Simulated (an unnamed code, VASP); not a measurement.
This is a calculation of Ni3Hg for the unnamed code.

Contents of input.yaml:

```yaml
crystal:
  lattice:
    - [3.744911, 0.0, 0.0]
    - [0.0, 3.744911, 0.0]
    - [0.0, 0.0, 3.744911]
  atoms:
    - { symbol: Hg, position: [0.0, 0.0, 0.0] }
    - { symbol: Ni, position: [0.5, 0.5, 0.0], spin: 1.0 }
    - { symbol: Ni, position: [0.0, 0.5, 0.5], spin: 1.0 }
    - { symbol: Ni, position: [0.5, 0.0, 0.5], spin: 1.0 }
hamiltonian:
  xc: pbesol
  pseudopotentials: { kind: paw }
magnetization:
  spin_polarized: true
kpoints:
  mp_grid: { grid: [7, 7, 7] }
scf:
  occupations: { method: gaussian, width: 0.02 }
output:
  forces: true
  stress: true
  eigenvalues: true
```

Potentials or basis: unnamed-code PAW.

Command:

```sh
$ dft run input.yaml --threads 2 --pin off --max-ram 5632MiB --backend cpu --events-out ev --progress --plain --runs-dir out
```

Question: Translate it to VASP 6.6.1. Potentials there: VASP PAW PBE potentials, release 64 (Hg, Ni).

Answer: As run (the cutoff follows the program's own potentials):

run.py

```python
from ase.calculators.vasp import Vasp
from ase.dft.bandgap import bandgap
from ase.spacegroup import crystal

atoms = crystal(
    ['Hg', 'Ni'],
    basis=[[0.0, 0.0, 0.0], [0.5, 0.5, 0.0]],
    spacegroup=221,
    setting=1,
    cellpar=[3.744911, 3.744911, 3.744911, 90.0, 90.0, 90.0],
    primitive_cell=True,
)
atoms.set_initial_magnetic_moments([0.0, 1.0, 1.0, 1.0])
calc = Vasp(
    directory='calc',
    xc='pbesol',
    pp='PBE',
    setups='minimal',
    prec='Accurate',
    encut=500,
    ediff=1e-06,
    ismear=0,
    sigma=0.02,
    lreal=False,
    lasph=True,
    nelm=120,
    algo='Normal',
    isif=2,
    lwave=False,
    lcharg=False,
    ispin=2,
    lorbit=11,
    lmaxmix=4,
    kpts=[7, 7, 7],
    gamma=True,
    nbands=33,
)
atoms.calc = calc

print('energy (eV):', atoms.get_potential_energy())
print('free energy (eV):', atoms.get_potential_energy(force_consistent=True))
print('forces (eV/A):')
print(atoms.get_forces())
print('stress (eV/A^3, Voigt):', atoms.get_stress())
print('Fermi level (eV):', calc.get_fermi_level())
print('moment (muB):', atoms.get_magnetic_moment())
print('site moments (muB):', atoms.get_magnetic_moments())
gap, top, bottom = bandgap(calc)
print('band gap (eV):', gap, 'from (spin, k, band)', top, 'to', bottom)
```

Potentials or basis: VASP PAW PBE potentials, release 64 (Hg, Ni).

Run with:

```bash
$ python run.py
```

Both were run:

|  | VASP | unnamed code | unnamed code less VASP |
| --- | --- | --- | --- |
| gap on the k mesh at the Fermi level (eV) | none | none | - |
| pressure (GPa) | -6.6 | -7.8 | -1.16 |
| net moment per atom (μB) | 0.26 | 0.26 | 0.000 |
| size of the moment on the site where the two differ most (μB) | 0.36 | 0.37 | +0.008 |

Site moments also hang on the region over which each program counts them. A gap of «none» marks a metal or a gap that the smearing closes. The two sets of potentials don't hold the same shells in valence.

Caveats: the PAW data sets were made with another functional, which shifts forces and pressure a little (VASP); the PAW data sets come from PBE, with cores solved anew for the run's functional, which leaves a small shift of forces and pressure (unnamed code). The runs have no spin-orbit coupling, so splittings on Hg are missing.

Run times:

- unnamed code: 5.6 s of wall time on 2 threads of an Arm Neoverse V2, started by `dft run input.yaml --threads 2 --pin off --max-ram 5632MiB --backend cpu --events-out ev --progress --plain --runs-dir out`.

Each time is that of a single run on a host shared with other jobs, which can slow it. A time includes anything else that the run computed. The unnamed code was a development build. These times show the scale of the cost.
